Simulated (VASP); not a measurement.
Input:

```
CELL_PARAMETERS angstrom
      0.00000     3.23061     3.23061
      3.23061     0.00000     3.23061
      3.23061     3.23061     0.00000
ATOMIC_POSITIONS crystal
  Mg 0.00000 0.00000 0.00000
  Te 0.25000 0.25000 0.25000
```

Calculation: vdW-DF-cx, VASP's PBE PAW potentials (set 64) (plane waves; VASP 6.6.1). Settings: 520 eV cut-off, Gaussian smearing of 0.050 eV, potentials Mg Te.

Unless said otherwise, spin-orbit coupling is left out, though it shifts the bands of the heavy elements here.

Problem. Give the energies of bands 2 to 7 at the high-symmetry points, in eV from the valence-band maximum.

Solution. 
```csv
band,Γ,X,U,L,W
2,0.00,-3.02,-2.77,-3.21,-2.65
3,0.00,-1.18,-1.95,-0.42,-1.88
4,0.00,-1.18,-0.95,-0.42,-1.46
5,2.43,2.79,3.43,3.26,4.52
6,5.48,3.58,5.23,5.51,5.70
7,5.48,9.64,7.91,5.51,6.17
```

The gap is direct, 2.43 eV, from the valence maximum at Γ to the conduction minimum at Γ.

Measured: gap 3.67 eV at 2 K (computed value off by -1.24 eV), as given by arXiv:1206.3780.

The compound is MgTe in the zinc blende structure, whereas wurtzite is the usual form. It was relaxed first.
